The lattice constant of cubic Cs₂AgBiBr₆ was obtained by fitting the X-ray diffraction pattern of a solution-processed film about 200 nm thick. Its indirect gap was measured on such a film on quartz by photothermal deflection spectroscopy, which detects very weak absorption. Both values come from "Bandgap Lowering in Mixed Alloys of Cs2Ag(SbxBi1-x)Br6 Double Perovskite Thin Films" (2020, arXiv:2007.00388).

| quantity, as the paper describes it | measured | unit | conditions | method | source |
| --- | --- | --- | --- | --- | --- |
| a: cubic lattice constant | 11.255 | Å | – | X-ray diffraction; solution-processed film, about 200 nm thick | this paper |
| gap: indirect optical gap from Tauc plot | 2.25 | eV | – | photothermal deflection spectroscopy; solution-processed film on quartz, about 200 nm thick | this paper |

The gap is the energy at which tangents to the absorption onset and to the background cross in an indirect Tauc plot, so it is a fitted optical onset. The paper's main text gives neither an error nor a measurement temperature for either value. Rutherford backscattering found the expected composition without antimony, and diffraction showed no Cs₃Bi₂Br₉.

## Plan

The model is a perfect crystal with static nuclei, treated with VASP 6.6.1. For the cell, LDA is expected to come out short and PBE long. PBEsol was designed for the lattice constants of solids, D3(BJ) adds the dispersion attraction that PBE lacks, and r2SCAN tests a meta-GGA.

For the gap, LDA and PBE usually give far too little, and r2SCAN opens it somewhat. Spin-orbit coupling matters because the conduction band contains Bi 6p states. A hybrid functional with this coupling would suit the gap best, generally at much higher cost. The planned hybrid runs did not finish in time, a TB-mBJ band run did not converge, and its counterpart with spin-orbit coupling timed out. The gap series therefore ends at r2SCAN.

## Runs

The PBEsol cell was checked by a restart with tighter thresholds; `ISIF = 3` frees both cell and atoms.

The input:

```
=== INCAR ===
SYSTEM = Cs2AgBiBr6
PREC = Accurate ; ENCUT = 600
EDIFF = 1E-7 ; ISMEAR = 0
SIGMA = 0.03 ; LREAL = .FALSE.
LASPH = .TRUE. ; NELM = 80
ALGO = Normal ; ISIF = 3
LWAVE = .FALSE. ; LCHARG = .FALSE.
GGA = PS ; IBRION = 2
NSW = 90 ; EDIFFG = -0.005
KPAR = 2
=== KPOINTS ===
Automatic mesh
0
G
  4 4 4
  0 0 0
=== POSCAR ===
Cs2AgBiBr6
1.0
   -0.0000000000      5.5936098691      5.5936098691
    5.5936098691     -0.0000000000      5.5936098691
    5.5936098691      5.5936098691      0.0000000000
  Cs              Ag              Bi              Br
     2     1     1     6
Direct
     0.2500000000000000    0.2500000000000000    0.2500000000000000
     0.7500000000000000    0.7500000000000000    0.7500000000000000
     0.5000000000000000    0.5000000000000000    0.5000000000000000
     0.0000000000000000    0.0000000000000000    1.0000000000000000
     0.2539881987594058    0.7460118012405942    0.2539881987594058
     0.2539881987594058    0.7460118012405942    0.7460118012405942
     0.7460118012405942    0.2539881987594058    0.7460118012405942
     0.7460118012405942    0.2539881987594058    0.2539881987594058
     0.2539881987594058    0.2539881987594058    0.7460118012405942
     0.7460118012405942    0.7460118012405942    0.2539881987594058
=== PAW datasets ===
Cs_sv Ag Bi_d Br (PBE set)
[the cell comes from an earlier relaxation]
```

Command:

```
mpirun -np 2 vasp_std > vasp.out
```

Printed output ([...] marks what is left out):

```
--- OSZICAR ---
N       E                     dE             d eps       ncg     rms          rms(c)
[...]
DAV:  14    -0.318290358326E+02   -0.15791E-06   -0.77600E-07  1008   0.428E-03    0.867E-04
DAV:  15    -0.318290358625E+02   -0.29961E-07   -0.76420E-08   664   0.130E-03
   1 F= -.31829036E+02 E0= -.31829036E+02  d E =-.318290E+02
--- OUTCAR ---
 Subroutine INISYM returns: Found 48 space group operations
 Found      8 irreducible k-points:
[...]
  in kB        0.1382914      0.1382914      0.1382914      0.0000000      0.0000000      0.0000000
  external PRESSURE =       0.1382914 kB  Pullay stress =       0.0000000 kB
[...]
 VOLUME and BASIS-vectors are now :
  energy-cutoff  :      600.00
  volume of cell :      350.03
      direct lattice vectors                 reciprocal lattice vectors
     0.000000000  5.593609869  5.593609869    -0.089387714  0.089387714  0.089387714
     5.593609869  0.000000000  5.593609869     0.089387714 -0.089387714  0.089387714
     5.593609869  5.593609869  0.000000000     0.089387714  0.089387714 -0.089387714
[...]
 POSITION                                       TOTAL-FORCE (eV/Angst)
      2.79680      2.79680      2.79680         0.000000      0.000000     -0.000000
      8.39041      8.39041      8.39041        -0.000000     -0.000000      0.000000
      5.59361      5.59361      5.59361        -0.000000      0.000000     -0.000000
      0.00000      0.00000      0.00000        -0.000000      0.000000     -0.000000
      5.59361      2.84142      5.59361        -0.000000     -0.001294      0.000000
      8.34580      5.59361      5.59361         0.001294      0.000000      0.000000
      5.59361      8.34580      5.59361        -0.000000      0.001294      0.000000
      2.84142      5.59361      5.59361        -0.001294      0.000000      0.000000
      5.59361      5.59361      2.84142        -0.000000      0.000000     -0.001294
      5.59361      5.59361      8.34580        -0.000000      0.000000      0.001294
[...]
  FREE ENERGIE OF THE ION-ELECTRON SYSTEM (eV)
  free  energy   TOTEN  =       -31.8290358625 eV
  energy  without entropy=      -31.8290358625  energy(sigma->0) =      -31.82903586
[...]
 reached required accuracy - stopping structural energy minimisation
[...]
```

The run used 1.7 min of wall time (3.3 min of CPU time) on 2 MPI ranks of Intel Xeon 6975P-C (Granite Rapids), shared host; peak memory 0.67 GiB.

The lattice constant is twice the 5.5936 Å in the lattice vectors. The remaining pressure, 0.138 kB, is too small to affect the comparison.

All tabled gaps were computed in this cell. The PBE band run adds 252 explicit k-points to the mesh, so that a band edge lying between mesh points is not missed.

The input, as changes against the previous one (- removed, + added):

```diff
-INCAR: ALGO = Normal
-INCAR: EDIFF = 1E-7
-INCAR: EDIFFG = -0.005
-INCAR: ENCUT = 600
-INCAR: GGA = PS
-INCAR: IBRION = 2
-INCAR: ISIF = 3
+INCAR: ALGO = Fast
+INCAR: EDIFF = 1E-6
+INCAR: ENCUT = 520
+INCAR: GGA = PE
+INCAR: ISIF = 2
-INCAR: KPAR = 2
+INCAR: KPAR = 4
+INCAR: LMAXMIX = 4
+INCAR: NBANDS = 54
-INCAR: NSW = 90
+KPOINTS_OPT: explicit points
+KPOINTS_OPT: 252
+KPOINTS_OPT: Reciprocal
+KPOINTS_OPT: 0.00000 0.00000 0.00000 1
+KPOINTS_OPT: 0.03571 0.00000 0.03571 1
+KPOINTS_OPT: 0.07143 0.00000 0.07143 1
+KPOINTS_OPT: 0.10714 0.00000 0.10714 1
+KPOINTS_OPT: 0.14286 0.00000 0.14286 1
+KPOINTS_OPT: 0.17857 0.00000 0.17857 1
+KPOINTS_OPT: [...]
-POSCAR: -0.00000 5.59361 5.59361
-POSCAR: 5.59361 -0.00000 5.59361
+POSCAR: 0.00000 5.59361 5.59361
+POSCAR: 5.59361 0.00000 5.59361
-POSCAR: 0.00000 0.00000 1.00000
+POSCAR: 0.00000 0.00000 0.00000
```

Launched with:

```
mpirun -np 4 vasp_std > vasp.out
```

What it prints ([...] marks what is left out):

```
--- OUTCAR ---
 Subroutine INISYM returns: Found 48 space group operations
 Found      8 irreducible k-points:
   k-points           NKPTS =      8   k-points in BZ     NKDIM =      8   number of bands    NBANDS=     54
[...]
 Fermi energy:         1.7678659937
[...]
 val. band max:        1.5678236264   @ k =   0.5000   0.5000   0.0000
 cond. band min:       2.7563264687   @ k =   0.5000   0.0000   0.0000
 fundamental gap:      1.1885028423
[...]
[levels in eV at the symmetry points, from vasprun.xml: the highest filled | the lowest empty]
  Γ     0.2922   0.2922   0.9355   0.9355  |   3.7109   3.7109   3.7109
  K    -0.0491   0.1110   0.5615   1.3417  |   3.8103   4.4865   4.7320
  L    -0.0309   0.0445   0.2958   0.2958  |   2.7563   5.1334   5.1334
  U    -0.0491   0.1110   0.5615   1.3417  |   3.8103   4.4865   4.7320
  W     0.0295   0.0295   0.2879   1.4667  |   4.1566   4.4135   4.4135
  X    -0.0694   0.2732   0.9290   1.5679  |   4.2136   4.2136   4.5757
  valence top 1.5679, conduction bottom 2.7563 over the mesh and all further points
```

It took 8.2 min of wall time (32 min of CPU time) on 4 MPI ranks of Intel Xeon 6975P-C (Granite Rapids), shared host; peak memory 0.57 GiB.

The result stands in the line `fundamental gap`. The valence top lies at X and the conduction bottom at L, as in the paper's own calculation. On the same processor type, r2SCAN took nearly three times the CPU time of PBE, and PBE with spin-orbit coupling about five times.

The PBEsol cell was first found by this relaxation, which started from a measured crystal structure.

Input file:

```
=== INCAR ===
SYSTEM = Cs2AgBiBr6
PREC = Accurate ; ENCUT = 600
EDIFF = 1E-6 ; ISMEAR = 0
SIGMA = 0.03 ; LREAL = .FALSE.
LASPH = .TRUE. ; NELM = 80
ALGO = Normal ; ISIF = 3
LWAVE = .FALSE. ; LCHARG = .FALSE.
GGA = PS ; IBRION = 2
NSW = 90 ; EDIFFG = -0.01
KPAR = 2
=== KPOINTS ===
Automatic mesh
0
G
  4 4 4
  0 0 0
=== POSCAR ===
Cs2AgBiBr6
1.0
    0.0000000000      5.6161000000      5.6161000000
    5.6161000000      0.0000000000      5.6161000000
    5.6161000000      5.6161000000      0.0000000000
Cs Ag Bi Br
2 1 1 6
Direct
    0.2500000000      0.2500000000      0.2500000000
    0.7500000000      0.7500000000      0.7500000000
    0.5000000000      0.5000000000      0.5000000000
    0.0000000000      0.0000000000      0.0000000000
    0.2505500000      0.7494500000      0.2505500000
    0.2505500000      0.7494500000      0.7494500000
    0.7494500000      0.2505500000      0.7494500000
    0.7494500000      0.2505500000      0.2505500000
    0.2505500000      0.2505500000      0.7494500000
    0.7494500000      0.7494500000      0.2505500000
=== PAW datasets ===
Cs_sv Ag Bi_d Br (PBE set)
```

Command:

```
mpirun -np 2 vasp_std > vasp.out
```

What it prints ([...] marks what is left out):

```
--- OSZICAR ---
   1 F= -.31793567E+02 E0= -.31793567E+02  d E =-.317936E+02
   2 F= -.31815173E+02 E0= -.31815173E+02  d E =-.216057E-01
   3 F= -.31826001E+02 E0= -.31826001E+02  d E =-.324334E-01
   4 F= -.31829437E+02 E0= -.31829437E+02  d E =-.343597E-02
--- OUTCAR ---
 Subroutine INISYM returns: Found 48 space group operations
 Found      8 irreducible k-points:
[...]
  in kB        0.1686708      0.1686708      0.1686708     -0.0000000     -0.0000000      0.0000000
  external PRESSURE =       0.1686708 kB  Pullay stress =       0.0000000 kB
[...]
 VOLUME and BASIS-vectors are now :
  energy-cutoff  :      600.00
  volume of cell :      350.03
      direct lattice vectors                 reciprocal lattice vectors
    -0.000000000  5.593609869  5.593609869    -0.089387714  0.089387714  0.089387714
     5.593609869 -0.000000000  5.593609869     0.089387714 -0.089387714  0.089387714
     5.593609869  5.593609869  0.000000000     0.089387714  0.089387714 -0.089387714
[...]
 POSITION                                       TOTAL-FORCE (eV/Angst)
      2.79680      2.79680      2.79680        -0.000000     -0.000000      0.000000
      8.39041      8.39041      8.39041        -0.000000     -0.000000     -0.000000
      5.59361      5.59361      5.59361        -0.000000     -0.000000      0.000000
      5.59361      5.59361      0.00000        -0.000000     -0.000000      0.000000
      5.59361      2.84142      5.59361        -0.000000     -0.001201     -0.000000
      8.34580      5.59361      5.59361         0.001201     -0.000000      0.000000
      5.59361      8.34580      5.59361        -0.000000      0.001201      0.000000
      2.84142      5.59361      5.59361        -0.001201     -0.000000     -0.000000
      5.59361      5.59361      2.84142        -0.000000     -0.000000     -0.001201
      5.59361      5.59361      8.34580        -0.000000     -0.000000      0.001201
[...]
  FREE ENERGIE OF THE ION-ELECTRON SYSTEM (eV)
  free  energy   TOTEN  =       -31.8294366615 eV
  energy  without entropy=      -31.8294366615  energy(sigma->0) =      -31.82943666
[...]
 reached required accuracy - stopping structural energy minimisation
[...]
```

The run used 5.2 min of wall time (10 min of CPU time) on 2 MPI ranks of Intel Xeon 6975P-C (Granite Rapids), shared host; peak memory 0.73 GiB.

It converged in four ionic steps. A restart is needed because the plane-wave basis is fixed by the starting cell; here the restart left the cell unchanged.

## Comparison

The computed values stand beside the measured ones here.

| quantity | level | computed | measured | computed − measured | CPU time in min (processor) |
| --- | --- | --- | --- | --- | --- |
| lattice constant a (Å) | PBE, coarse k mesh, 300 eV | 11.515 | 11.255 | +0.260 (+2.3 %) | – |
|  | LDA | 11.005 |  | −0.250 (−2.2 %) | – |
|  | PBE | 11.477 |  | +0.222 (+2.0 %) | – |
|  | PBE+D3(BJ) | 11.306 |  | +0.051 (+0.5 %) | – |
|  | PBEsol | 11.187 |  | −0.068 (−0.6 %) | – |
|  | r2SCAN | 11.343 |  | +0.088 (+0.8 %) | – |
| indirect gap (optical against fundamental) (eV) | LDA at the PBEsol cell | 1.04 | 2.25 | −1.21 (−53.7 %) | 32 (Xeon 6975P) |
|  | PBE at the PBEsol cell | 1.19 |  | −1.06 (−47.2 %) | 32 (Xeon 6975P) |
|  | PBE+SOC at the PBEsol cell | 1.03 |  | −1.22 (−54.3 %) | 170 (Xeon 6975P) |
|  | r2SCAN at the PBEsol cell | 1.55 |  | −0.70 (−31.1 %) | 85 (Xeon 6975P) |

### Lattice constant

PBE+D3(BJ), PBEsol and r2SCAN come within 1 %, while LDA and PBE miss by about 2 % in opposite directions. The coarse PBE run differs from the finer one by only 0.038 Å, although mesh, cutoff and bismuth dataset all changed.

Most of the spread sits in one bond. From LDA to PBE, Ag–Br grows from 2.691 to 2.853 Å, but Bi–Br only from 2.811 to 2.885 Å; the other levels with the finer settings lie between, while the coarse PBE run gives 2.88 Å for both bonds.

The computed cells lack zero-point and thermal motion. If the film was measured near room temperature, these should have lengthened its cell by roughly 0.5 to 1 %, as expected for a soft halide. A correct static cell would then be shorter than the measured one. PBEsol is shorter by about that amount, whereas the closeness of PBE+D3(BJ) would be partly luck. The same allowance makes PBE worse and removes only part of LDA's error. This is an argument from typical sizes, and the allowance is as large as the misses it is meant to judge. It also leaves out any strain of the film on its substrate, which should be small but was not determined.

The PBEsol value also nearly coincides with the 11.184 Å that the paper measured for Cs₂AgSbBr₆. An error of 0.6 % is thus as large as the effect of replacing all the bismuth by antimony, and it is the composition analysis that identifies the film.

### Gap

Every level falls short, by 0.70 to 1.22 eV, so the measurement needs examining first. The paper cites 2.1–2.2 eV for this compound, slightly below its own 2.25 eV. It also allows for fitting errors in one alloy's gap, where the difference at stake is only 0.02 eV. Even against 2.1 eV, r2SCAN would remain 0.55 eV too low.

The omitted physics does not help. Vibrations usually close a gap, by roughly 0.1 eV at room temperature, and an exciton places the optical onset below the fundamental gap; the paper estimates a binding energy of 167 meV from effective mass theory. Both would put a correct static gap above the measured onset. Spin-orbit coupling lowers the PBE gap further, from 1.19 to 1.03 eV, and r2SCAN was run without it. The cell is a minor cause: the paper computes a volume effect of about 0.02 eV, apparently for changes like those across the alloy series, which match the PBEsol error in size. The relaxations show a somewhat stronger effect: on the 4×4×4 mesh, which holds both X and L, PBE gives 1.33 eV and r2SCAN 1.65 eV in their own longer cells, and LDA 0.95 eV in its shorter one. Even r2SCAN's own cell, longer than the measured one, leaves 0.60 eV missing. What remains is chiefly the known tendency of such functionals to underestimate gaps.

That may not be the whole account. The paper's HSE06 calculation with spin-orbit coupling gives 1.77 eV, still 0.48 eV below its measurement. For Cs₂AgSbBr₆ the same method gives 1.37 eV against a measured 2.18 eV, a much larger miss. One constant correction cannot repair both. Perhaps the Tauc onset lies above the true edge where indirect absorption is weak, but this is conjecture.

The smallest direct gap in PBE, 2.30 eV, looks like a match, but it is the wrong quantity, and spin-orbit coupling lowers it to 1.73 eV. The effect is larger here than on the indirect gap, plausibly because the lowest conduction level at L is single, while the one at X, where the paper's calculation with this coupling places the direct gap, is degenerate without the coupling and can split. In the PBE run without it, the smallest direct gap lies at none of the labelled points.

## What the measurement decides

The lattice constant counts against LDA and uncorrected PBE, but it cannot rank the three closer levels without the film's thermal expansion. The gap shows that none of the four levels tried is quantitative. It gives no reason to leave out spin-orbit coupling: PBE lies nearer to 2.25 eV without it only because the omission raises the gap and so cancels part of the functional's underestimate.
